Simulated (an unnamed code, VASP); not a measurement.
## CrTe in two plane-wave programs

Wanted: the spread between two codes on one cell, functional and k mesh. The cell is taken from a series of VASP runs on this material, whose earlier steps may have relaxed, scaled or displaced it; both programs get it as it stands.

Main program and level: unnamed code; plane waves, with VASP 6.6.1 beside it; relaxation of cell and atoms at PBEsol with D3(BJ) and relaxation of cell and atoms at PBEsol, DFT+U.

## Step 1: Set-up

The structure is hexagonal, space group P6_3/mmc (No. 194). The conventional cell has a = 3.955 Å, b = 3.955 Å, c = 5.754 Å, α = 90.00°, β = 90.00°, γ = 120.00°. Nearest to Te lie 6 Cr at 2.70 Å. Nearest to Cr lie 6 Te at 2.70 Å and 2 Cr at 2.88 Å. Farther neighbours and most contacts between anions are not listed.

## Step 2: unnamed code: relaxation of cell and atoms, PBEsol with D3(BJ)

The unnamed code runs on its default PAW (the set named soft_2) files.

The relaxed volume is the usual yardstick between codes: its relative difference is about their pressure difference at one cell divided by the bulk modulus.

Contents of input.yaml:

```yaml
crystal:
  lattice:
    - [3.9553551865, 0.0, 0.0]
    - [-1.9776775933, 3.4254380725, 0.0]
    - [0.0, 0.0, 5.7536257428]
  atoms:
    - { symbol: Te, position: [0.6666666667, 0.3333333333, 0.75] }
    - { symbol: Te, position: [0.3333333333, 0.6666666667, 0.25] }
    - { symbol: Cr, position: [0.0, 0.0, 0.5], spin: 3.0 }
    - { symbol: Cr, position: [0.0, 0.0, 0.0], spin: 3.0 }
hamiltonian:
  xc: pbesol
  pseudopotentials: { kind: paw }
  dispersion: d3bj
magnetization:
  spin_polarized: true
kpoints:
  mp_grid: { grid: [10, 10, 6] }
scf:
  occupations: { method: gaussian, width: 0.05 }
relax:
  f_tol: 0.01
  max_steps: 60
  cell: { stress_tol: 0.05 }
output:
  forces: true
  stress: true
```

Run with:

```
$ dft run input.yaml --threads 4 --pin off --max-ram 9216MiB --backend cpu --events-out ev --progress --plain --runs-dir out
```

Numbers of over 12 decimals in the logs are rounded to 6 here.

Output:

```text
Engine: dft, aarch64-unknown-linux-gnu
Pseudopotentials: kind: paw
Pseudopotential: Te, paw, valence charge 16, recommended cutoff 420 eV (normal), Te.paw
Pseudopotential: Cr, paw, valence charge 14, recommended cutoff 420 eV (normal), Cr.paw
Functional definition: PBEsol
  exchange = pbesol_x
  correlation = pbesol_c
Crystal: 4 atoms, lattice volume = 77.955 Å³
Basis set: ecut = 420 eV, 1555 PW (Γ), exchange–correlation on 54×54×80 points (8 copies of the dense FFT grid, shifted against one another)
Bands: 40, of which v1, the nominal top of the filled ones, is band 30 counted from 1 (29 counted from 0)
Symmetry: 24 space group operations
Space group: P63/mmc (ITA 194), of the structure as read, at distance tolerance 4.3e-5 Å
Magnetic group: BNS 194.263 (UNI 1493), of the structure as read, at distance tolerance 4.3e-5 Å
k-points: 56 of 600
Non-local potential: Te, projectors of the file, l = 0: 2, l = 1: 2, l = 2: 2, l = 3: 2
Non-local potential: Cr, projectors of the file, l = 0: 3, l = 1: 2, l = 2: 3, l = 3: 1
PAW form: soft (Blöchl's): semilocal exchange-correlation on the pseudo side does not see the compensation charge
PAW frozen core: Te, regenerated for the run's functional, and the local potential with it (the file was generated under x = pbe(κ = 0.804, μ = 0.219515), c = pbe(β = 0.066725))
PAW frozen core: Cr, regenerated for the run's functional, and the local potential with it (the file was generated under x = pbe(κ = 0.804, μ = 0.219515), c = pbe(β = 0.066725))
PAW one-centre angular grid: Te, 590 points (default); XC on 64 Gauss nodes
PAW one-centre angular grid: Cr, 590 points (default); XC on 64 Gauss nodes
Initial density: superposition of atomic densities (chi_scale 0.1, normalization cell)
Starting moments: Σ|m| = 6 μB on 2 of 4 sites
Initial wavefunctions: pseudopotential atomic-orbital guess
Functional: x = pbesol(κ = 0.804, μ = 0.123457), c = pbesol(β = 0.046)
SCF iter   1: F=—  HF=-20504.484384 eV  |F-HF|=—  |Δ(HF+E_count)|=         —  Δρ=4.87e-2 (↑4.87e-2 ↓3.84e-2)  dr2=5.52e0  dr2_m=9.79e-2  M=5.558 μB ∫|m|=5.749 μB  β_m=0.30  ethr=3.10e-3  ⟨swp⟩=6.7  Hψ=17577  notcnv=0  defer=1
Mixer restart at iter 1: flushing history
preconditioner: auto → Kerker (q_TF=auto, 2.612 Å⁻¹)  [metal: Δε(μ)=0.006 eV  Ē_g=7.990 eV  σ=0.050 eV  W_gap=0.07  n_scr=22 (ndim 8)  ℏωp=20.6 eV  f_vac=0.000  D(μ)=3.76/eV (n_scr^D=34)]
spin=Collinear: Kerker preconditioning applied to the charge; magnetization (m = ρ↑ − ρ↓) channel mixes plain (no charge-response kernel on spin).
SCF iter   2: F=—  HF=-20503.283822 eV  |F-HF|=—  |Δ(HF+E_count)|=    1.20e0  Δρ=2.51e-2 (↑1.84e-2 ↓2.51e-2)  dr2=1.28e0  dr2_m=6.63e-2  M=5.687 μB ∫|m|=5.909 μB  β_m=0.41  ethr=3.10e-3  ⟨swp⟩=2.7  Hψ=7565  notcnv=0  defer=328
SCF iter   3: F=—  HF=-20502.892183 eV  |F-HF|=—  |Δ(HF+E_count)|=   3.92e-1  Δρ=1.21e-2 (↑1.21e-2 ↓1.20e-2)  dr2=1.22e-1  dr2_m=6.42e-2  M=5.791 μB ∫|m|=6.069 μB  β_m=0.71  ethr=2.13e-3  ⟨swp⟩=2.0  Hψ=5807  notcnv=0  defer=328
SCF iter   4: F=—  HF=-20502.959131 eV  |F-HF|=—  |Δ(HF+E_count)|=         —  Δρ=1.27e-2 (↑1.27e-2 ↓6.34e-3)  dr2=4.66e-2  dr2_m=6.30e-2  M=6.128 μB ∫|m|=6.493 μB  β_m=0.71  ethr=2.03e-4  ⟨swp⟩=2.2  Hψ=8557  notcnv=0  defer=326
Mixer restart at iter 4: flushing history
SCF iter   5: F=—  HF=-20502.946787 eV  |F-HF|=—  |Δ(HF+E_count)|=   1.23e-2  Δρ=2.13e-3 (↑1.53e-3 ↓2.13e-3)  dr2=4.92e-3  dr2_m=1.35e-3  M=6.101 μB ∫|m|=6.466 μB  β_m=0.74  ethr=7.77e-5  ⟨swp⟩=2.2  Hψ=8290  notcnv=0  defer=326
SCF iter   6: F=—  HF=-20502.945842 eV  |F-HF|=—  |Δ(HF+E_count)|=   9.44e-4  Δρ=2.65e-3 (↑2.65e-3 ↓9.36e-4)  dr2=4.30e-3  dr2_m=2.08e-3  M=6.140 μB ∫|m|=6.514 μB  β_m=0.72  ethr=8.20e-6  ⟨swp⟩=2.0  Hψ=8582  notcnv=0  defer=327
SCF iter   7: F=—  HF=-20502.944289 eV  |F-HF|=—  |Δ(HF+E_count)|=   1.55e-3  Δρ=7.65e-4 (↑7.65e-4 ↓2.90e-4)  dr2=6.74e-4  dr2_m=7.45e-5  M=6.129 μB ∫|m|=6.502 μB  β_m=0.86  ethr=7.16e-6  ⟨swp⟩=2.2  Hψ=6959  notcnv=0  defer=327
SCF iter   8: F=—  HF=-20502.944640 eV  |F-HF|=—  |Δ(HF+E_count)|=   3.50e-4  Δρ=1.59e-4 (↑1.59e-4 ↓1.39e-4)  dr2=1.04e-4  dr2_m=1.59e-7  M=6.134 μB ∫|m|=6.507 μB  β_m=0.93  ethr=1.12e-6  ⟨swp⟩=2.1  Hψ=6249  notcnv=0  defer=327
[...]
SCF iter  10: F=—  HF=-20502.944631 eV  |F-HF|=—  |Δ(HF+E_count)|=   1.60e-6  Δρ=2.61e-5 (↑2.61e-5 ↓2.27e-5)  dr2=2.45e-6  dr2_m=7.00e-9  M=6.135 μB ∫|m|=6.508 μB  β_m=0.98  ethr=1.90e-8  ⟨swp⟩=1.8  Hψ=4991  notcnv=0  defer=326
SCF iter  11: F=—  HF=-20502.944631 eV  |F-HF|=—  |Δ(HF+E_count)|=   4.11e-7  Δρ=1.23e-5 (↑1.23e-5 ↓6.48e-6)  dr2=3.79e-7  dr2_m=7.72e-9  M=6.134 μB ∫|m|=6.508 μB  β_m=0.98  ethr=4.08e-9  ⟨swp⟩=1.9  Hψ=5054  notcnv=0  defer=326
SCF iter  12: F=—  HF=-20502.944631 eV  |F-HF|=—  |Δ(HF+E_count)|=   5.71e-9  Δρ=3.63e-6 (↑3.63e-6 ↓8.56e-7)  dr2=1.14e-8  dr2_m=2.53e-9  M=6.134 μB ∫|m|=6.508 μB  β_m=0.99  ethr=6.31e-10  ⟨swp⟩=2.0  Hψ=5685  notcnv=0  defer=326
SCF iter  13: F=-20502.944631 eV  HF=-20502.944631 eV  |F-HF|=2.66e-9  |Δ(HF+E_count)|=   1.27e-9  Δρ=1.06e-6 (↑1.06e-6 ↓6.04e-7)  dr2=3.02e-9  dr2_m=4.26e-11  M=6.134 μB ∫|m|=6.508 μB  ethr=1.90e-11  ⟨swp⟩=1.8  Hψ=11328  notcnv=0
SCF 1 converged in 13 iterations: F = -20502.944631 eV  dr2 = 3.02e-9
  greatest PAW one-centre occupation: 1.000 electrons in one spin orbital (limit 2), on the Cr atom at site 3 (counted from 0), in its partial waves of l = 0
relax step   1: F+E_penalty+E_count = -20502.94463120 eV  Δ(F+E_penalty+E_count) = +0.000e0 eV  max|allowed force component| = 2.544e-17 eV/Å  Δτ_max = 0.0000 Å  P = +0.044 GPa  Ω = 77.955 Å³  (13 SCF iters, dr2 threshold 1.00e-7 eV, accepted)
Initial density: handed on by an earlier stage of this run
Starting moments: Σ|m| = 6 μB on 2 of 4 sites; this step starts from the density that it was given
Initial wavefunctions: pseudopotential atomic-orbital guess (no wavefunctions were taken with the density)
iter 1 solved again at ethr=4.21e-8 eV; its pass at ethr=3.10e-3 eV (dr2=2.52e-5 eV) is discarded
SCF iter   1: F=—  HF=-20502.944629 eV  |F-HF|=—  |Δ(HF+E_count)|=         —  Δρ=3.25e-7 (↑3.25e-7 ↓2.45e-7)  dr2=2.13e-10  dr2_m=8.66e-12  M=6.134 μB ∫|m|=6.508 μB  β_m=0.65  ethr=4.21e-8  ⟨swp⟩=3.9  Hψ=28956  notcnv=0
eigensolver tolerance schedule: the retry pair's looser diagonalisation over-reported the residual by 118355.37 of it (diagonalisation noise at an unbounded share of the residual, at the tolerance the schedule requests for it); recorded, not acted on — ethr = c·dr2/N_el stays at c = 1.0e-1
preconditioner: auto → none  [metal: Δε(μ)=0.030 eV  Ē_g=7.787 eV  σ=0.050 eV  W_gap=0.31  n_scr=8 (ndim 8)  ℏωp=20.6 eV  f_vac=0.000  D(μ)=2.38/eV (n_scr^D=22)]
SCF iter   2: F=—  HF=-20502.944631 eV  |F-HF|=—  |Δ(HF+E_count)|=   1.77e-6  Δρ=1.48e-7 (↑1.48e-7 ↓1.41e-7)  dr2=4.96e-11  dr2_m=2.62e-12  M=6.134 μB ∫|m|=6.508 μB  β_m=0.49  ethr=1.00e-12  ⟨swp⟩=3.7  Hψ=10960  notcnv=0
SCF iter   3: F=—  HF=-20502.944631 eV  |F-HF|=—  |Δ(HF+E_count)|=  4.73e-11  Δρ=8.22e-8 (↑8.22e-8 ↓7.72e-8)  dr2=9.39e-12  dr2_m=1.59e-12  M=6.134 μB ∫|m|=6.508 μB  β_m=0.70  ethr=1.00e-12  ⟨swp⟩=1.0  Hψ=4480  notcnv=0
SCF iter   4: F=—  HF=-20502.944631 eV  |F-HF|=—  |Δ(HF+E_count)|=  5.82e-11  Δρ=5.20e-8 (↑5.20e-8 ↓2.20e-8)  dr2=5.62e-12  dr2_m=2.10e-13  M=6.134 μB ∫|m|=6.508 μB  β_m=0.61  ethr=1.00e-12  ⟨swp⟩=1.0  Hψ=4480  notcnv=0
SCF iter   5: F=-20502.944631 eV  HF=-20502.944631 eV  |F-HF|=7.28e-12  |Δ(HF+E_count)|=  1.46e-11  Δρ=4.26e-8 (↑4.26e-8 ↓3.92e-8)  dr2=9.32e-12  dr2_m=1.58e-14  M=6.134 μB ∫|m|=6.508 μB  ethr=1.00e-12  ⟨swp⟩=3.0  Hψ=13156  notcnv=0
SCF 2 converged in 5 iterations: F = -20502.944631 eV  dr2 = 9.32e-12
  greatest PAW one-centre occupation: 1.000 electrons in one spin orbital (limit 2), on the Cr atom at site 2 (counted from 0), in its partial waves of l = 0
relax step   2: F+E_penalty+E_count = -20502.94463121 eV  Δ(F+E_penalty+E_count) = -2.212e-9 eV  max|allowed force component| = 2.776e-17 eV/Å  Δτ_max = 0.0000 Å  P = +0.044 GPa  Ω = 77.955 Å³  stress off target by 4.86e-2 GPa  SCF on the basis re-selected at this cell (its energy is not comparable with the rows above)  (5 SCF iters)
basis re-selected at this cell: Δ(F+E_penalty+E_count) = -2.212e-9 eV, ΔP = -0.000 GPa vs the last step (what re-selecting the basis moved, of the pressure what is left beyond the Pulay correction that the steps carried, after the strain that the cell walked since its last selection, with what the two solves' SCF thresholds leave and, on support functions, any second-order correction that the steps lacked; it is no m [...]
an SCF from antiferromagnetic starting moments (0.00, 0.00, -3.00, 3.00 Bohr magnetons, atom by atom) was not made, so that it is not known whether that order lies lower: the deck asks for what bars it, or types moments that do (magnetization.spin_polarized, in the input reference, names some of the keys), or the run goes by scf.lower_state_search: light, the default, which as a rule tries one only behind a close tha [...]
SCF converged after 5 iterations
Magnetization: 6.1343 μB (33.0671 up, 26.9329 down)
Absolute magnetization: 6.5135 μB (∫|ρ↑−ρ↓|, with the PAW one-centre terms)
Spin contamination: 0.1235 ħ² per cell (⟨S²⟩ above its minimum at these occupations)
Per-site moments (μB) at R_I (Å): [(-0.061082, 1.113288), (-0.061082, 1.113288), (2.854426, 1.113288), (2.854426, 1.113288)]
Free energy (F): -20502.944631 eV
Harris-Foulkes:  -20502.944631 eV  (|F-HF|=7.28e-12)
Internal energy: -20502.941656 eV  (E = F + TS)
E sigma→0 (E₀):  -20502.943144 eV
Entropy (-TS):   -0.002975 eV (-0.744 meV/atom)
Fermi energy:    14.808811 eV
--- Per-component energies (eV) ---
  E_band       = -776.977544
  E_kinetic    = 1056.112093
  E_local      = -4977.207804  (includes V_loc(G=0)·N_el)
  E_nonlocal   = -442.764431
  E_hartree    = 2703.118242
  E_xc         = -524.971313
  E_vxc        = -564.964843  (∫ρ·V_xc dr)
  E_paw        = -11514.798809  (= ΣΔE_a)
  E_vpaw       = -1254.389524  (= ΣTr[D̂ρ^β])
  E_aug_tail   = 0.000302  (compensation charges beyond the density's cutoff)
  E_ewald      = -6801.635919
  E_disp       = -1.863647  (pairwise vdW)
  E_core_change = 1.069629  (= ΣΔE_core)
  E_smearing   = -0.002975  (= −TS)
  E_closure    = -0.000000  (closes the sum)
  Σ components = -20502.944631   (vs F -20502.944631, Δ=0.00e0)
--- Forces (eV/Å), atoms counted from 1 ---
  atom   1  Te    -0.00000000     0.00000000     0.00000000
  atom   2  Te     0.00000000    -0.00000000     0.00000000
  atom   3  Cr    -0.00000000     0.00000000     0.00000000
  atom   4  Cr    -0.00000000     0.00000000     0.00000000
  max |Σ_I F_I| component: 2.10e-30 eV/Å
--- Stress (GPa, compression-positive) ---
        0.048619      -0.000000       0.000000
       -0.000000       0.048619       0.000000
        0.000000       0.000000       0.034270
  P = ⅓ Tr σ = 0.0438 GPa (0.438 kbar)
--- Relaxed structure (1 steps of the walk, 1 accepted, 1 SCFs on fresh bases) ---
  F+E_penalty+E_count = -20502.94463121 eV   max|allowed force component| = 2.776e-17 eV/Å   (the final SCF, on the basis selected at the relaxed cell)
  cell:  # Å, volume = 77.9549 Å³
    - [3.955355, 2.886755211940773e-11, 0.0]
    - [-1.977678, 3.425438, 0.0]
    - [0.0, 0.0, 5.7536257428]
  atoms:
    - { symbol: Te, position: [0.666667, 0.333333, 0.750000] }
    - { symbol: Te, position: [0.333333, 0.666667, 0.250000] }
    - { symbol: Cr, position: [0.0, 0.0, 0.500000] }
    - { symbol: Cr, position: [0.0, 0.0, 0.0] }
```

Wall time 11 s (4 threads of Arm Neoverse V1, shared host); peak memory 0.6 GiB; 40 s of CPU time.

(Part 1 of 3 ends here.)

[Lines on the potential files, build, host, timing and source positions are cut from VASP's logs without a mark.]

[Logs are printed without paths, hosts, clocks, repeated set-up lines and the standing remarks that a program may print on its own settings, such as how far it seeks lower states.]

[Hosts, paths, dates, database ids (printed as entryN), source tags and the programs' standing remarks are cut or masked in the printed files.]
